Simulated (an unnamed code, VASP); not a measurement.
**Ge (Germanium): VASP beside the unnamed code**

One calculation is typed for both programs; each brings its own data sets and cutoff. How far apart do they land? The cell is taken from a series of VASP runs on this material, whose earlier steps may have relaxed, scaled or displaced it; both programs get it as it stands. Other levels of theory on this material are compared in a session of their own.

Method: plane waves, with VASP 6.6.1 beside it; band structure at LDA and band structure at LDA, spin-orbit coupling, in the unnamed code.

## Step 1: The starting structure

Symmetry: Fd-3m, No. 227, cubic system. The conventional cell has a = 5.616 Å, b = 5.616 Å, c = 5.616 Å, α = 90.00°, β = 90.00°, γ = 90.00°. Ge has 4 Ge at 2.43 Å nearest.

Structure file:

```xyz
2
Lattice="0.0000 2.8078 2.8078 2.8078 0.0000 2.8078 2.8078 2.8078 0.0000" Properties=species:S:1:pos:R:3 pbc="T T T"
Ge    4.2117    4.2117    4.2117
Ge    2.8078    2.8078    2.8078
```

## Step 2: VASP: band structure, LDA

Levels along a path test the potential and the projectors away from the mesh points.

Lines of VASP's logs that name or quote its potential files are left out.

Input file INCAR:

```
SYSTEM = Ge
PREC = Accurate
ENCUT = 360
EDIFF = 1E-06
NELM = 100
ISMEAR = 0
SIGMA = 0.03
LREAL = .FALSE.
ALGO = Normal
GGA = CA
NBANDS = 26
LORBIT = 11
LWAVE = .FALSE.
LCHARG = .FALSE.
KPAR = 8
LASPH = .TRUE.
```

Input file POSCAR:

```
Ge
1.0
    0.0000000000      2.8077696885      2.8077696885
    2.8077696885      0.0000000000      2.8077696885
    2.8077696885      2.8077696885      0.0000000000
Ge
2
Direct
    0.7500000000      0.7500000000      0.7500000000
    0.5000000000      0.5000000000      0.5000000000
```

Input file KPOINTS:

```
Automatic mesh
0
Gamma
6 6 6
0 0 0
```

Input file KPOINTS_OPT:

```
Line mode
10
Line-mode
Reciprocal
  0.00000000   0.00000000   0.00000000 GAMMA
  0.50000000   0.00000000   0.50000000 X

  0.50000000   0.00000000   0.50000000 X
  0.50000000   0.25000000   0.75000000 W

  0.50000000   0.25000000   0.75000000 W
  0.37500000   0.37500000   0.75000000 K

  0.37500000   0.37500000   0.75000000 K
  0.00000000   0.00000000   0.00000000 GAMMA

  0.00000000   0.00000000   0.00000000 GAMMA
  0.50000000   0.50000000   0.50000000 L

  0.50000000   0.50000000   0.50000000 L
  0.62500000   0.25000000   0.62500000 U

  0.62500000   0.25000000   0.62500000 U
  0.50000000   0.25000000   0.75000000 W

  0.50000000   0.25000000   0.75000000 W
  0.50000000   0.50000000   0.50000000 L

  0.50000000   0.50000000   0.50000000 L
  0.37500000   0.37500000   0.75000000 K

  0.62500000   0.25000000   0.62500000 U
  0.50000000   0.00000000   0.50000000 X
```

Potentials, in the order of the species: Ge_d (LDA family, release 64).

The run is started by

```console
> mpirun -np 8 vasp_std
```

Numbers of over 12 decimals in the logs are rounded to 6 here.

What it wrote:

```text
[banner, memory and clock lines left out]
running    8 mpi-ranks, on    1 nodes
 distrk:  each k-point on    1 cores,    8 groups
 distr:  one band on    1 cores,    1 groups

 POSCAR found type information on POSCAR Ge
 POSCAR found :  1 types and       2 ions
|                                                                             |
|           W    W    AA    RRRRR   N    N  II  N    N   GGGG   !!!           |
|           W    W   A  A   R    R  NN   N  II  NN   N  G    G  !!!           |
|           W    W  A    A  R    R  N N  N  II  N N  N  G       !!!           |
|           W WW W  AAAAAA  RRRRR   N  N N  II  N  N N  G  GGG   !            |
|           WW  WW  A    A  R   R   N   NN  II  N   NN  G    G                |
|           W    W  A    A  R    R  N    N  II  N    N   GGGG   !!!           |
|                                                                             |
|     For optimal performance we recommend to set                             |
|       NCORE = 2 up to number-of-cores-per-socket                            |
|     NCORE specifies how many cores store one orbital (NPAR=cpu/NCORE).      |
|     This setting can greatly improve the performance of VASP for DFT.       |
|     The default, NCORE=1 might be grossly inefficient on modern             |
|     multi-core architectures or massively parallel machines. Do your        |
|     Unfortunately you need to use the default for GW and RPA                |
|     calculations (for HF NCORE is supported but not extensively tested      |
|     yet).                                                                   |
|                                                                             |

 LDA part: xc-table for (Slater(with rela. corr.)+CA(PZ))
 , standard interpolation
 POSCAR, INCAR and KPOINTS ok, starting setup
 FFT: planning ... GRIDC
 FFT: planning ... GRID_SOFT
 FFT: planning ... GRID
 WAVECAR not read
 entering main loop
       N       E                     dE             d eps       ncg     rms          rms(c)
DAV:   1     0.173133744966E+03    0.17313E+03   -0.10998E+04  1046   0.244E+03
DAV:   2     0.147962168304E+02   -0.15834E+03   -0.15074E+03   840   0.465E+02
DAV:   3    -0.984869438463E+01   -0.24645E+02   -0.24480E+02   910   0.111E+02
DAV:   4    -0.105269733397E+02   -0.67828E+00   -0.67783E+00   968   0.213E+01
DAV:   5    -0.105349672766E+02   -0.79939E-02   -0.79933E-02   976   0.245E+00    0.341E+00
DAV:   6    -0.104088836593E+02    0.12608E+00   -0.27777E-02   918   0.123E+00    0.195E+00
DAV:   7    -0.103454135028E+02    0.63470E-01   -0.58659E-02  1008   0.155E+00    0.144E-01
DAV:   8    -0.103460986108E+02   -0.68511E-03   -0.48564E-03   962   0.551E-01    0.487E-02
DAV:   9    -0.103461384936E+02   -0.39883E-04   -0.66164E-05  1026   0.863E-02    0.137E-02
DAV:  10    -0.103461359125E+02    0.25811E-05   -0.43405E-06   992   0.166E-02    0.450E-03
DAV:  11    -0.103461358852E+02    0.27280E-07   -0.52840E-07   674   0.587E-03
   1 F= -.10346136E+02 E0= -.10346091E+02  d E =-.905433E-04
 Start KPOINTS_OPT (optional k-point list driver)
k-point batch [1-16\100]
       N       E                     dE             ncg
DAV:   1    -0.340644883318E+04   -0.13149E+05     1032
DAV:   2    -0.600979018192E+04   -0.26033E+04      832
DAV:   3    -0.640470743563E+04   -0.39492E+03      946
DAV:   4    -0.641563562959E+04   -0.10928E+02      910
DAV:   5    -0.641577447637E+04   -0.13885E+00      990
DAV:   6    -0.641577758303E+04   -0.31067E-02      926
DAV:   7    -0.641577768543E+04   -0.10240E-03      956
DAV:   8    -0.641577768939E+04   -0.39567E-05      854
DAV:   9    -0.641577768954E+04   -0.15320E-06      544
[...]
k-point batch [97-100\100]
       N       E                     dE             ncg
DAV:   1     0.916206399515E+04   -0.45143E+04      264
DAV:   2     0.853345014583E+04   -0.62861E+03      208
DAV:   3     0.843392674112E+04   -0.99523E+02      250
DAV:   4     0.843108902292E+04   -0.28377E+01      224
DAV:   5     0.843105354316E+04   -0.35480E-01      246
DAV:   6     0.843105276785E+04   -0.77530E-03      228
DAV:   7     0.843105274252E+04   -0.25331E-04      248
DAV:   8     0.843105274154E+04   -0.98663E-06      190
```

From OUTCAR (step 2):

```text
ion  position               nearest neighbor table
   1  0.750  0.750  0.750-   2 2.43   2 2.43   2 2.43   2 2.43
   2  0.500  0.500  0.500-   1 2.43   1 2.43   1 2.43   1 2.43

  LATTYP: Found a face centered cubic cell.
 ALAT       =     5.6155393770

 Subroutine GETGRP returns: Found 48 space group operations
 (whereof 24 operations were pure point group operations)

The static configuration has the point symmetry T_d .
 The point group associated with its full space group is O_h .

 Found     16 irreducible k-points:

   k-points           NKPTS =     16   k-points in BZ     NKDIM =     16   number of bands    NBANDS=     26

   dimension x,y,z NGX =    28 NGY =   28 NGZ =   28
   dimension x,y,z NGXF=    56 NGYF=   56 NGZF=   56

   ENCUT  =  360.0 eV  26.46 Ry    5.14 a.u.   6.14  6.14  6.14*2*pi/ulx,y,z

   NELECT =      28.0000    total number of electrons

 k-points in reciprocal lattice and weights: Automatic mesh
   0.00000000  0.00000000  0.00000000       0.005
   0.16666667  0.00000000  0.00000000       0.037
   0.33333333  0.00000000  0.00000000       0.037
   0.50000000  0.00000000  0.00000000       0.019
   0.16666667  0.16666667  0.00000000       0.028
   0.33333333  0.16666667  0.00000000       0.111
   0.50000000  0.16666667  0.00000000       0.111
  -0.33333333  0.16666667  0.00000000       0.111
  -0.16666667  0.16666667  0.00000000       0.056
[...]
-0.33333333  0.33333333  0.16666667       0.111
  -0.33333333  0.50000000  0.16666667       0.056

 average (electrostatic) potential at core
       1 -75.1872       2 -75.1872

 E-fermi :   4.9918

 k-point     1 :       0.0000    0.0000    0.0000
  band No.  band energies     occupation
    ...
     10     -19.7263      2.00000
     11      -8.0236      2.00000
     12       4.9548      1.91946
     13       4.9548      1.91946
     14       4.9548      1.91946
     15       5.0167      0.24159
     16       7.4871      0.00000
     17       7.4871      0.00000
     18       7.4871      0.00000
     19      11.2127      0.00000
    ...

 k-point     2 :       0.1667    0.0000    0.0000
  band No.  band energies     occupation
    ...
     10     -19.7119      2.00000
     11      -7.6802      2.00000
     12       1.7422      2.00000
     13       4.4160      2.00000
     14       4.4160      2.00000
     15       5.8930      0.00000
     16       8.1952      0.00000
     17       8.1952      0.00000
     18       9.1211      0.00000
     19      12.6632      0.00000
    ...

 k-point     3 :       0.3333    0.0000    0.0000
  band No.  band energies     occupation
    ...
     10     -19.7010      2.00000
     11      -6.7258      2.00000
     12      -1.2394      2.00000
     13       3.7567      2.00000
     14       3.7567      2.00000
     15       5.3185      0.00000
     16       8.7225      0.00000
     17       8.7225      0.00000
     18      11.9563      0.00000
     19      12.7131      0.00000
    ...

  Total        0.0627956      0.0627956      0.0627956      0.0000000      0.0000000      0.0000000
  in kB        2.2726134      2.2726134      2.2726134      0.0000000      0.0000000      0.0000000
  external PRESSURE =       2.2726134 kB  Pullay stress =       0.0000000 kB

  energy-cutoff  :      360.00
  volume of cell :       44.27
      direct lattice vectors                 reciprocal lattice vectors
     0.000000000  2.807769689  2.807769689    -0.178077284  0.178077284  0.178077284
     2.807769689  0.000000000  2.807769689     0.178077284 -0.178077284  0.178077284
     2.807769689  2.807769689  0.000000000     0.178077284  0.178077284 -0.178077284

 POSITION                                       TOTAL-FORCE (eV/Angst)
 -----------------------------------------------------------------------------------
      4.21165      4.21165      4.21165        -0.000000     -0.000000     -0.000000
      2.80777      2.80777      2.80777         0.000000      0.000000      0.000000
 -----------------------------------------------------------------------------------
    total drift:                                0.000000      0.000000      0.000000

  FREE ENERGIE OF THE ION-ELECTRON SYSTEM (eV)
  ---------------------------------------------------
  free  energy   TOTEN  =       -10.3461358852 eV

  energy  without entropy=      -10.3460453419  energy(sigma->0) =      -10.34609061

 total charge
# of ion       s       p       d       tot
------------------------------------------
    1        1.132   1.296  10.025  12.453
    2        1.132   1.296  10.025  12.453
--------------------------------------------------
tot          2.264   2.593  20.050  24.907

[... 3 further parts left out ...]
```

The run ends at a pressure of 0.23 GPa.

## Step 3: unnamed code: band structure, LDA

The unnamed code runs on its default PAW (the set named soft_2) files.

The same cell, functional (in two slightly different forms), mesh and smearing now go to the unnamed code, which takes its cutoff from its data sets.

Input file input.yaml:

```yaml
crystal:
  lattice:
    - [0.0, 2.8077696885, 2.8077696885]
    - [2.8077696885, 0.0, 2.8077696885]
    - [2.8077696885, 2.8077696885, 0.0]
  atoms:
    - { symbol: Ge, position: [0.75, 0.75, 0.75] }
    - { symbol: Ge, position: [0.5, 0.5, 0.5] }
hamiltonian:
  xc: lda
  pseudopotentials: { kind: paw }
kpoints:
  mp_grid: { grid: [6, 6, 6] }
  band_path:
    path:
      - [0.0, 0.0, 0.0]
      - [0.16667, 0.0, 0.16667]
      - [0.33333, 0.0, 0.33333]
      - [0.5, 0.0, 0.5]
      - [0.5, 0.08333, 0.58333]
      - [0.5, 0.19444, 0.69444]
      - [0.5, 0.25, 0.75]
      - [0.45833, 0.29167, 0.75]
      - [0.40278, 0.34722, 0.75]
      - [0.375, 0.375, 0.75]
      - [0.20833, 0.20833, 0.41667]
      - [0.08333, 0.08333, 0.16667]
      - [0.0, 0.0, 0.0]
      - [0.22222, 0.22222, 0.22222]
      - [0.38889, 0.38889, 0.38889]
      - [0.51389, 0.47222, 0.51389]
      - [0.55556, 0.38889, 0.55556]
      - [0.61111, 0.27778, 0.61111]
      - [0.61111, 0.25, 0.63889]
      - [0.56944, 0.25, 0.68056]
      - [0.51389, 0.25, 0.73611]
      - [0.5, 0.27778, 0.72222]
      - [0.5, 0.38889, 0.61111]
      - [0.5, 0.47222, 0.52778]
      - [0.48611, 0.48611, 0.52778]
      - [0.43056, 0.43056, 0.63889]
      - [0.38889, 0.38889, 0.72222]
      - [0.59722, 0.19444, 0.59722]
      - [0.55556, 0.11111, 0.55556]
      - [0.5, 0.0, 0.5]
    npoints: 1
scf:
  occupations: { method: gaussian, width: 0.03 }
  n_extra_bands: 7
output:
  forces: true
  stress: true
  eigenvalues: true
```

The run is started by

```console
> dft run input.yaml --threads 2 --pin off --max-ram 4608MiB --backend cpu --events-out ev --progress --plain --runs-dir out
```

What it wrote:

```text
scf.n_extra_bands = 7 over 14 filled bands (N_el = 28.0): the run solves 21 bands
Engine: dft, aarch64-unknown-linux-gnu
Pseudopotentials: kind: paw
Pseudopotential: Ge, paw, valence charge 14, recommended cutoff 420 eV (normal), Ge.paw
Functional definition: SPW92
  exchange = slater_x
  correlation = pw_c
Crystal: 2 atoms, lattice volume = 44.271 Å³
Basis set: ecut = 420 eV, 893 PW (Γ)
Bands: 21, of which v1, the nominal top of the filled ones, is band 14 counted from 1 (13 counted from 0)
Symmetry: 48 space group operations
Space group: Fd-3m (ITA 227), of the structure as read, at distance tolerance 3.5e-5 Å
k-points: 16 of 216
Non-local potential: Ge, projectors of the file, l = 0: 2, l = 1: 2, l = 2: 3, l = 3: 1
PAW form: soft (Blöchl's): semilocal exchange-correlation on the pseudo side does not see the compensation charge
PAW frozen core: Ge, regenerated for the run's functional, and the local potential with it (the file was generated under x = pbe(κ = 0.804, μ = 0.219515), c = pbe(β = 0.066725))
PAW one-centre angular grid: Ge, 590 points (default); XC on 64 Gauss nodes
Initial density: superposition of atomic densities (neutral atoms: chi_scale 0, normalization atom), corrected by the library's trained network
Initial wavefunctions: pseudopotential atomic-orbital guess
Functional: x = slater, c = lda
SCF iter   1: F=—  HF=-8431.393769 eV  |F-HF|=—  |Δ(HF+E_count)|=         —  Δρ=4.46e-3  dr2=3.68e-3  ethr=1.77e-3  ⟨swp⟩=6.0  Hψ=1572  notcnv=0
preconditioner: auto → none  [insulator: Δε(μ)=0.108 eV  Ē_g=26.107 eV  σ=0.030 eV  W_gap=0.68  n_scr=14 (ndim 8)  ℏωp=29.5 eV  f_vac=0.068  D(μ)=0.55/eV (n_scr^D=0)  ε∞_Penn≈2.3]
SCF iter   2: F=—  HF=-8431.391839 eV  |F-HF|=—  |Δ(HF+E_count)|=   1.93e-3  Δρ=2.33e-3  dr2=8.00e-4  ethr=1.32e-5  ⟨swp⟩=1.6  Hψ=505  notcnv=0  defer=16
SCF iter   3: F=—  HF=-8431.391815 eV  |F-HF|=—  |Δ(HF+E_count)|=   2.40e-5  Δρ=7.16e-4  dr2=1.17e-4  ethr=2.86e-6  ⟨swp⟩=2.0  Hψ=459  notcnv=0  defer=16
SCF iter   4: F=—  HF=-8431.391649 eV  |F-HF|=—  |Δ(HF+E_count)|=   1.66e-4  Δρ=2.04e-4  dr2=1.16e-5  ethr=4.19e-7  ⟨swp⟩=2.0  Hψ=501  notcnv=0  defer=16
SCF iter   5: F=—  HF=-8431.391632 eV  |F-HF|=—  |Δ(HF+E_count)|=   1.66e-5  Δρ=7.76e-5  dr2=1.01e-6  ethr=4.16e-8  ⟨swp⟩=2.0  Hψ=524  notcnv=0  defer=16
SCF iter   6: F=—  HF=-8431.391632 eV  |F-HF|=—  |Δ(HF+E_count)|=   8.82e-7  Δρ=3.01e-5  dr2=1.65e-7  ethr=3.60e-9  ⟨swp⟩=2.0  Hψ=459  notcnv=0  defer=16
SCF iter   7: F=-8431.391631 eV  HF=-8431.391631 eV  |F-HF|=1.02e-8  |Δ(HF+E_count)|=   1.57e-7  Δρ=5.27e-6  dr2=4.73e-9  ethr=3.57e-10  ⟨swp⟩=7.4  Hψ=1418  notcnv=0
SCF 1 converged in 7 iterations: F = -8431.391631 eV  dr2 = 4.73e-9
  greatest PAW one-centre occupation: 0.998 electrons in one spin orbital (limit 2), on the Ge atom at site 1 (counted from 0), in its partial waves of l = 2
NSCF: frozen V_eff on 30 k-points
SCF converged after 7 iterations
Free energy (F): -8431.391631 eV
Harris-Foulkes:  -8431.391631 eV  (|F-HF|=1.02e-8)
Internal energy: -8431.391395 eV  (E = F + TS)
E sigma→0 (E₀):  -8431.391513 eV
Entropy (-TS):   -0.000237 eV (-0.118 meV/atom)
Fermi energy:    8.590077 eV
--- Per-component energies (eV) ---
  E_band       = -302.227277
  E_kinetic    = 224.791339
  E_local      = -4919.782467  (includes V_loc(G=0)·N_el)
  E_nonlocal   = 843.737267
  E_hartree    = 2157.392010
  E_xc         = -150.894084
  E_vxc        = -130.897693  (∫ρ·V_xc dr)
  E_paw        = -3883.085950  (= ΣΔE_a)
  E_vpaw       = -634.865613  (= ΣTr[D̂ρ^β])
  E_aug_tail   = 0.000569  (compensation charges beyond the density's cutoff)
  E_ewald      = -2707.366732
  E_core_change = 3.816652  (= ΣΔE_core)
  E_smearing   = -0.000237  (= −TS)
  E_closure    = 0.000000  (closes the sum)
  Σ components = -8431.391631   (vs F -8431.391631, Δ=0.00e0)
--- Forces (eV/Å), atoms counted from 1 ---
  atom   1  Ge     0.00000000    -0.00000000    -0.00000000
  atom   2  Ge     0.00000000    -0.00000000     0.00000000
  max |Σ_I F_I| component: 1.02e-16 eV/Å
--- Stress (GPa, compression-positive) ---
        0.230462      -0.000000       0.000000
        0.000000       0.230462      -0.000000
        0.000000       0.000000       0.230462
  P = ⅓ Tr σ = 0.2305 GPa (2.305 kbar)
--- Band table (eV; the first three rows and the last of 16) ---
  k-point 0: bands = [... 10 lower, -4.4212, 8.5714, 8.5714, 8.5714, 8.5865, 11.1038, 11.1038, 11.1038, ... 3 higher]
  k-point 1: bands = [... 10 lower, -4.0778, 5.3437, 8.0334, 8.0334, 9.4883, 11.8106, 11.8106, 12.7251, ... 3 higher]
  k-point 2: bands = [... 10 lower, -3.1243, 2.3656, 7.3745, 7.3745, 8.9138, 12.3369, 12.3369, 15.5669, ... 3 higher]
  k-point 15: bands = [... 10 lower, -0.3792, -0.3792, 4.7249, 4.7249, 11.2069, 11.2069, 15.1521, 15.1521, ... 3 higher]
```

It took 1.8 s on 2 threads of Arm Neoverse N1, shared host; peak memory 0.26 GiB; 2.9 s of CPU time.

In the SCF lines HF is the Harris–Foulkes energy and dr2 the Hartree energy of the density residual, in eV; the loop may stop once dr2 is under the threshold and the program's other checks hold. Hψ counts applications of the Hamiltonian.

## Step 4: Comparison

Known differences besides the potentials themselves: the two LDA forms differ slightly; the cutoff is 420 eV in the unnamed code and 360 eV in VASP; VASP's log shows a relativistic correction to its local exchange, the unnamed code's none. Total energies have different zeros and are not compared.

Compared:

| quantity | unnamed code | VASP | difference |
| --- | --- | --- | --- |
| pressure (GPa) | 0.23 | 0.23 | 0.00 |
| gap over the path points (eV) | 0.015 | 0.062 | -0.047 |

Levels at points of the path, from each program's valence-band top (eV; 4 filled, then empty):

| k (reciprocal lattice) | unnamed code | VASP |
| --- | --- | --- |
| 0.000 0.000 0.000 | -12.99 0.00 0.00 0.00 0.01 2.53 2.53 | -12.98 0.00 0.00 0.00 0.06 2.53 2.53 |
| 0.167 0.000 0.167 | -12.53 -3.22 -1.33 -1.33 1.50 2.75 4.43 | -12.52 -3.20 -1.33 -1.33 1.50 2.77 4.43 |
| 0.333 0.000 0.333 | -11.18 -6.29 -2.67 -2.67 0.54 1.87 7.37 | -11.16 -6.27 -2.68 -2.68 0.55 1.88 7.38 |
| 0.500 0.000 0.500 | -9.03 -9.03 -3.15 -3.15 0.63 0.63 9.58 | -9.01 -9.01 -3.16 -3.16 0.63 0.63 9.59 |
| 0.500 0.083 0.583 | -9.00 -9.00 -3.42 -3.42 1.22 1.22 8.61 | -8.99 -8.99 -3.42 -3.42 1.23 1.23 8.62 |
| 0.500 0.194 0.694 | -8.94 -8.94 -3.94 -3.94 3.21 3.21 5.88 | -8.92 -8.92 -3.95 -3.95 3.22 3.22 5.88 |
| 0.500 0.250 0.750 | -8.92 -8.92 -4.03 -4.03 4.33 4.33 4.66 | -8.91 -8.91 -4.03 -4.03 4.34 4.34 4.66 |
| 0.458 0.292 0.750 | -9.24 -8.62 -4.27 -3.60 2.87 4.24 5.50 | -9.23 -8.61 -4.27 -3.61 2.87 4.24 5.51 |
| 0.403 0.347 0.750 | -9.47 -8.45 -4.45 -2.86 1.31 4.07 6.93 | -9.46 -8.43 -4.45 -2.86 1.31 4.08 6.94 |
| 0.375 0.375 0.750 | -9.50 -8.43 -4.47 -2.70 1.05 4.05 7.23 | -9.48 -8.41 -4.47 -2.71 1.06 4.06 7.24 |

Among the levels compared at these points, filled levels agree within 21 meV and empty ones within 47 meV. The unnamed code's pressure holds a Pulay correction of 0.03 GPa; VASP's holds none.

[end of part 1 of 2]

[Lines on the potential files, build, host, timing and source positions are cut from VASP's logs without a mark.]

[Logs are printed without paths, hosts, clocks, repeated set-up lines and the standing remarks that a program may print on its own settings, such as how far it seeks lower states.]

[Hosts, paths, dates, database ids (printed as entryN), source tags and the programs' standing remarks are cut or masked in the printed files.]
